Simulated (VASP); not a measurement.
# MoRu (P-6m2) in VASP: further runs

The runs below take MoRu through single point, with PBEsol.

All numbers are computed with VASP 6.6.1; they aren't measurements. Logs are shortened: lines on timing, memory, paths and dates and some standing lists are left out, and cuts for length are marked.

### Step 1. The cell of the first run

It takes space group P-6m2 (No. 187, hexagonal). Conventional cell: a = 2.742 Å, b = 2.742 Å, c = 4.388 Å, α = 90.00°, β = 90.00°, γ = 120.00°. Within 3.6 Å of Mo (site symmetry -6m2) lie 6 Ru at 2.71 Å and 6 Mo at 2.74 Å. Ru (site symmetry -6m2) has 6 Mo at 2.71 Å and 6 Ru at 2.74 Å within 3.6 Å.

### Step 2. Single point, PBEsol

INCAR

```
SYSTEM = MoRu
PREC     = Accurate       ! precision mode
ENCUT    = 500            ! plane-wave cutoff, eV
EDIFF    = 1E-6           ! SCF threshold, eV
ISMEAR   = -1             ! smearing method
SIGMA    = 0.05           ! smearing width, eV
LREAL    = .FALSE.        ! projectors in reciprocal space
LASPH    = .TRUE.         ! aspherical terms in the spheres
NELM     = 120            ! most SCF steps
ALGO     = Normal         ! electronic algorithm
ISIF     = 2              ! what is computed and relaxed
LWAVE    = .FALSE.        ! write WAVECAR
LCHARG   = .TRUE.         ! write CHGCAR
GGA      = PS             ! functional
LELF     = .TRUE.         ! ELF
LVHAR    = .TRUE.       
NBANDS   = 21             ! bands
GGA_COMPAT= .FALSE.
```

KPOINTS

```
regular mesh
0
G
  8 8 5
  0 0 0
```

POSCAR

```
MoRu
1.0
    2.7422079626      0.0000000000      0.0000000000
   -1.3711039813      2.3748217581      0.0000000000
    0.0000000000      0.0000000000      4.3878865501
Mo Ru
1 1
Direct
    0.6666666667      0.3333333333      0.0000000000
    0.3333333333      0.6666666667      0.5000000000
```

Potentials or basis: VASP PAW PBE potentials, release 64 (Mo_sv, Ru_pv).

Command:

```
$ cat potpaw_PBE.64/Mo_sv/POTCAR potpaw_PBE.64/Ru_pv/POTCAR > POTCAR
$ mpirun -np 1 vasp_std > vasp.out
```

OUTCAR:

```text
SYSTEM = MoRu
   PREC = Accurate
   ENCUT = 500
   EDIFF = 1E-6
   ISMEAR = -1
   LREAL = .FALSE.
   LASPH = .TRUE.
   NELM = 120
   ISIF = 2
   GGA = PS

 ion  position               nearest neighbor table
   1  0.667  0.333  0.000-   2 2.71   2 2.71   2 2.71   2 2.71   2 2.71   2 2.71
   2  0.333  0.667  0.500-   1 2.71   1 2.71   1 2.71   1 2.71   1 2.71   1 2.71

  LATTYP: Found a hexagonal cell.
 ALAT       =     2.7422079626
 C/A-ratio  =     1.6001290237

  Lattice vectors:

 A1 = (   2.7422079626,   0.0000000000,   0.0000000000)
 A2 = (  -1.3711039813,   2.3748217581,   0.0000000000)
 A3 = (   0.0000000000,   0.0000000000,   4.3878865501)

Analysis of symmetry for initial positions (statically):
=====================================================================
 Subroutine PRICEL returns:
 Original cell was already a primitive cell.

 Routine SETGRP: Setting up the symmetry group for a
 hexagonal supercell.

 Subroutine GETGRP returns: Found 12 space group operations
 (whereof 12 operations were pure point group operations)
 out of a pool of 24 trial point group operations.

The static configuration has the point symmetry D_3h.

Analysis of symmetry for dynamics (positions and initial velocities):
=====================================================================
 Subroutine PRICEL returns:
 Original cell was already a primitive cell.

 Routine SETGRP: Setting up the symmetry group for a
 hexagonal supercell.

 Subroutine GETGRP returns: Found 12 space group operations
 (whereof 12 operations were pure point group operations)
 out of a pool of 24 trial point group operations.

The dynamic configuration has the point symmetry D_3h.

 Subroutine INISYM returns: Found 12 space group operations
 (whereof 12 operations are pure point group operations),
 and found     1 'primitive' translations

----------------------------------------------------------------------------------------

                                     Primitive cell

  volume of cell :      28.5750

  direct lattice vectors                    reciprocal lattice vectors
     2.742207963  0.000000000  0.000000000     0.364669643  0.210542117  0.000000000
    -1.371103981  2.374821758  0.000000000     0.000000000  0.421084234  0.000000000
     0.000000000  0.000000000  4.387886550     0.000000000  0.000000000  0.227900149

  length of vectors
     2.742207963  2.742207963  4.387886550     0.421084234  0.421084234  0.227900149

  position of ions in fractional coordinates (direct lattice)
     0.666666667  0.333333333  0.000000000
     0.333333333  0.666666667  0.500000000

  ion indices of the primitive-cell ions
   primitive index   ion index
                 1           1
                 2           2

----------------------------------------------------------------------------------------

 KPOINTS: regular mesh

Automatic generation of k-mesh.
 Grid dimensions read from file:
 generate k-points for:    8    8    5

 Generating k-lattice:

  Cartesian coordinates                     Fractional coordinates (reciprocal lattice)
     0.045583705  0.026317765  0.000000000     0.125000000  0.000000000  0.000000000
     0.000000000  0.052635529  0.000000000     0.000000000  0.125000000  0.000000000
     0.000000000  0.000000000  0.045580030     0.000000000  0.000000000  0.200000000

  Length of vectors
     0.052635529  0.052635529  0.045580030

  Shift w.r.t. Gamma in fractional coordinates (k-lattice)
     0.000000000  0.000000000  0.000000000

 Subroutine IBZKPT returns following result:
 ===========================================

 Found     30 irreducible k-points:

 Following reciprocal coordinates:
            Coordinates               Weight
  0.000000  0.000000  0.000000      1.000000
  0.125000  0.000000  0.000000      6.000000
  0.250000  0.000000  0.000000      6.000000
  0.375000  0.000000  0.000000      6.000000
  0.500000  0.000000  0.000000      3.000000
  0.125000  0.125000  0.000000      6.000000
[... 16 lines left out ...]
  0.250000  0.000000  0.400000     12.000000
  0.375000  0.000000  0.400000     12.000000
 [... further k-points ...]
   k-points           NKPTS =     30   k-points in BZ     NKDIM =     30   number of bands    NBANDS=     21
   number of dos      NEDOS =    301   number of ions     NIONS =      2
   total plane-waves  NPLWV =  12800
   dimension x,y,z NGX =    20 NGY =   20 NGZ =   32
   dimension x,y,z NGXF=    40 NGYF=   40 NGZF=   64
   ions per type =               1   1
   NGX,Y,Z   is equivalent  to a cutoff of  12.12, 12.12, 12.12 a.u.
   NGXF,Y,Z  is equivalent  to a cutoff of  24.25, 24.25, 24.25 a.u.
 SYSTEM =  MoRu
   PREC   = accura    normal or accurate (medium, high low for compatibility)
   ISTART =      0    job   : 0-new  1-cont  2-samecut
   ICHARG =      2    charge: 1-file 2-atom 10-const
   ISPIN  =      1    spin polarized calculation?
   LNONCOLLINEAR =      F non collinear calculations
   LSORBIT =      F    spin-orbit coupling
   LASPH  =      T    aspherical Exc in radial PAW
   ENCUT  =  500.0 eV  36.75 Ry    6.06 a.u.   5.00  5.00  8.00*2*pi/ulx,y,z
   NELM   =    120;   NELMIN=  2; NELMDL= -5     # of ELM steps
   EDIFF  = 0.1E-05   stopping-criterion for ELM
   LREAL  =      F    real-space projection
   EDIFFG = 0.1E-04   stopping-criterion for IOM
   NSW    =      0    number of steps for IOM
   IBRION =     -1    ionic relax: 0-MD 1-quasi-New 2-CG
   NFREE  =      0    steps in history (QN), initial steepest desc. (CG)
   ISIF   =      2    stress and relaxation
   ISYM   =      2    0-nonsym 1-usesym 2-fastsym
   POTIM  = 0.5000    time-step for ionic-motion
   TEBEG  =    0.0;   TEEND  =   0.0 temperature during run
   PSTRESS=    0.0 pullay stress
   NELECT =      28.0000    total number of electrons
   NUPDOWN=      -1.0000    fix difference up-down
   EMIN   =  10.00;   EMAX   =-10.00  energy-range for DOS
   EFERMI =   0.00;   METHOD = LEGACY
   ISMEAR =    -1;   SIGMA  =   0.05  broadening in eV -4-tet -1-fermi 0-gaus
   EFERMI_NEDOS =   21; number of points for ismear=-14 and -15
   IALGO  =     38    algorithm
   IMIX   =      4    mixing-type and parameters
     AMIX     =   0.40;   BMIX     =  1.00
     AMIX_MAG =   1.60;   BMIX_MAG =  1.00
  volume/ion in A,a.u.               =      14.29        96.42
  Fermi-wavevector in a.u.,A,eV,Ry     =   1.626043  3.072775 35.974000  2.644014
  Thomas-Fermi vector in A             =   2.719067
   LORBIT       =      0    0 simple, 1 ext, 2 COOP (PROOUT), +10 PAW based schemes
   GGA     = PS    functional components
   LHFCALC =     F    Hartree Fock is set to
   AEXX    =    0.0000 exact exchange contribution
   IVDW    =     0    specifies the selected vdW correction
   LEPSILON=     F    determine dielectric tensor
   LRPA    =     F    only Hartree local field effects (RPA)
 non-spin polarized calculation
  energy-cutoff  :      500.00
  volume of cell :       28.58
 maximum number of plane-waves:       743
 NGX is ok and might be reduce to    20
   NGX =  9   NGY =  9   NGZ = 17

 number of electron      27.9999998 magnetization

 Free energy of the ion-electron system (eV)
  ---------------------------------------------------
  ext. energy  EPLUGINS =         0.00000000
  ---------------------------------------------------
  free energy    TOTEN  =       -21.85346676 eV

  energy without entropy =      -21.84363328  energy(sigma->0) =      -21.84855002

 E-fermi :  12.5764     XC(G=0): -13.9969

 val. band max:       12.5359398706   @ k =   0.3750   0.2500   0.2000
 cond. band min:      12.6424662196   @ k =   0.3750   0.2500   0.4000
 fundamental gap:      0.1065263490
 Fermi energy:        12.5764284062

 k-point     1 :       0.0000    0.0000    0.0000
  band No.  band energies     occupation
      1     -48.1017      2.00000
      2     -29.9803      2.00000
      3     -29.5881      2.00000
      4     -29.5881      2.00000
      5     -22.2305      2.00000
      6     -21.4682      2.00000
[... 13 lines left out ...]
     20      23.4151      0.00000
     21      23.8203      0.00000

 k-point     2 :       0.1250    0.0000    0.0000
  band No.  band energies     occupation
      1     -48.0705      2.00000
      2     -29.9608      2.00000
      3     -29.6869      2.00000
      4     -29.6116      2.00000
      5     -22.2111      2.00000
      6     -21.6747      2.00000
[... 13 lines left out ...]
     20      23.4128      0.00000
     21      23.7372      0.00000

 k-point     3 :       0.2500    0.0000    0.0000
  band No.  band energies     occupation
      1     -47.9944      2.00000
      2     -29.9214      2.00000
      3     -29.9134      2.00000
      4     -29.6679      2.00000
      5     -22.1636      2.00000
      6     -22.1559      2.00000
[... 13 lines left out ...]
     20      23.3142      0.00000
     21      23.4549      0.00000

 k-point     4 :       0.3750    0.0000    0.0000
  band No.  band energies     occupation
      1     -47.9171      2.00000
      2     -30.1503      2.00000
      3     -29.8658      2.00000
      4     -29.7238      2.00000
      5     -22.6156      2.00000
      6     -22.1153      2.00000
[... 13 lines left out ...]
     20      23.4131      0.00000
     21      23.6230      0.00000

 k-point     5 :       0.5000    0.0000    0.0000
  band No.  band energies     occupation
      1     -47.8847      2.00000
      2     -30.2436      2.00000
      3     -29.8460      2.00000
      4     -29.7468      2.00000
      5     -22.8003      2.00000
      6     -22.0951      2.00000
[... 13 lines left out ...]
     20      23.4150      0.00000
     21      24.0085      0.00000
[... 382 lines left out ...]
     20      23.4250      0.00000
     21      25.8698      0.00000

 k-point    22 :       0.1250    0.0000    0.4000
  band No.  band energies     occupation
      1     -48.0725      2.00000
      2     -29.9240      2.00000
      3     -29.6884      2.00000
      4     -29.6108      2.00000
      5     -22.2814      2.00000
      6     -21.6718      2.00000
[... 13 lines left out ...]
     20      23.4249      0.00000
     21      26.9169      0.00000

 k-point    23 :       0.2500    0.0000    0.4000
  band No.  band energies     occupation
      1     -47.9955      2.00000
      2     -29.9282      2.00000
      3     -29.8940      2.00000
      4     -29.6668      2.00000
      5     -22.1988      2.00000
      6     -22.1416      2.00000
[... 13 lines left out ...]
     20      23.4243      0.00000
     21      26.8946      0.00000

 k-point    24 :       0.3750    0.0000    0.4000
  band No.  band energies     occupation
      1     -47.9173      2.00000
      2     -30.1602      2.00000
      3     -29.8657      2.00000
      4     -29.7223      2.00000
      5     -22.5940      2.00000
      6     -22.1130      2.00000
[... 13 lines left out ...]
     20      23.4203      0.00000
     21      24.8771      0.00000

 [... further k-points ...]
[... 5 lines left out ...]
  --------------------------------------------------------------------------------------
  -------------------------------------------------------------------------------------
  Total        0.0594076      0.0594076      0.0607523      0.0000000      0.0000000      0.0000000
  in kB        3.3309296      3.3309296      3.4063269      0.0000000      0.0000000      0.0000000
  external PRESSURE =       3.3560621 kB  Pullay stress =       0.0000000 kB

 VOLUME and BASIS-vectors are now :
 -----------------------------------------------------------------------------
  energy-cutoff  :      500.00
  volume of cell :       28.58
      direct lattice vectors                 reciprocal lattice vectors
     2.742207963  0.000000000  0.000000000     0.364669643  0.210542117  0.000000000
    -1.371103981  2.374821758  0.000000000     0.000000000  0.421084234  0.000000000
     0.000000000  0.000000000  4.387886550     0.000000000  0.000000000  0.227900149

 POSITION                                       TOTAL-FORCE (eV/Angst)
 -----------------------------------------------------------------------------------
      1.37110      0.79161      0.00000        -0.000000      0.000000      0.000000
     -0.00000      1.58321      2.19394         0.000000     -0.000000      0.000000
 -----------------------------------------------------------------------------------
    total drift:                               -0.000000      0.000000     -0.000000

  FREE ENERGIE OF THE ION-ELECTRON SYSTEM (eV)
  ---------------------------------------------------
  free  energy   TOTEN  =       -21.8534667580 eV

  energy  without entropy=      -21.8436332773  energy(sigma->0) =      -21.84855002
```

Wall time 8.2 s (1 thread of AMD EPYC 9R45 (Zen 5), shared host); peak memory 0.11 GiB.

Results:

```yaml
Free_energy: -21.8535 eV
Pressure: 0.3 GPa
Band_gap_on_the_k_mesh: zero (band 14 reaches 13.82 eV, above the bottom of band 15 at 11.39 eV)
```

Levels at points of the mesh, in eV from the Fermi level:
```csv
k point,band 10,band 11,band 12,band 13,band 14,band 15,band 16,band 17,band 18,band 19
"(0.00, 0.00, 0.00)",-1.95,-1.95,-1.48,-0.46,-0.46,-0.41,-0.41,1.70,3.00,3.00
"(0.50, 0.00, 0.00)",-4.63,-2.06,-1.13,-1.05,-0.44,1.85,3.58,4.67,5.15,7.49
```

Caveat: the PAW data sets were made with another functional, which shifts forces and pressure a little.

### Step 3. Single point, PBEsol

This run uses another cell than the first one, of 14.50 Å³/atom, 1.015 times its volume.

INCAR

```
SYSTEM = MoRu
  PREC = Accurate
  ENCUT = 500
  EDIFF = 1E-6
  ISMEAR = -1
  SIGMA = 0.05
  LREAL = .FALSE.
  LASPH = .TRUE.
  NELM = 120
  ALGO = Normal
  ISIF = 2
  LWAVE = .FALSE.
  LCHARG = .FALSE.
  GGA = PS
  NBANDS = 21
  GGA_COMPAT = .FALSE.
```

KPOINTS is that of step 2.

POSCAR

```
MoRu
1.0
    2.7558510129      0.0000000000      0.0000000000
   -1.3779255065      2.3866369862      0.0000000000
    0.0000000000      0.0000000000      4.4097171908
Mo Ru
1 1
Direct
    0.6666666667      0.3333333333      0.0000000000
    0.3333333333      0.6666666667      0.5000000000
```

Potentials or basis: VASP PAW PBE potentials, release 64 (Mo_sv, Ru_pv).

Command:

```
$ cat potpaw_PBE.64/Mo_sv/POTCAR potpaw_PBE.64/Ru_pv/POTCAR > POTCAR
$ mpirun -np 1 vasp_std > vasp.out
```

Wall time 7.1 s (1 thread of AMD EPYC 9R45 (Zen 5), shared host); peak memory 0.11 GiB.

The run converged. Its results:

- Free energy: -21.8486 eV
- Pressure: -4.1 GPa
- Band gap on the k mesh: zero (band 14 reaches 13.55 eV, above the bottom of band 15 at 11.15 eV)

Stress tensor (GPa, compression positive):
```
-4.03  0.00  0.00
 0.00 -4.03  0.00
 0.00  0.00 -4.23
```

Levels at points of the mesh, in eV from the Fermi level:
| k point | band 10 | band 11 | band 12 | band 13 | band 14 | band 15 | band 16 | band 17 | band 18 | band 19 |
| --- | --- | --- | --- | --- | --- | --- | --- | --- | --- | --- |
| (0.00, 0.00, 0.00) | -1.90 | -1.90 | -1.44 | -0.45 | -0.45 | -0.39 | -0.39 | 1.66 | 2.94 | 2.94 |
| (0.50, 0.00, 0.00) | -4.55 | -2.01 | -1.11 | -1.05 | -0.43 | 1.80 | 3.51 | 4.58 | 5.04 | 7.36 |

Caveat: the PAW data sets were made with another functional, which shifts forces and pressure a little.

(Continued in part 2 of 2.)
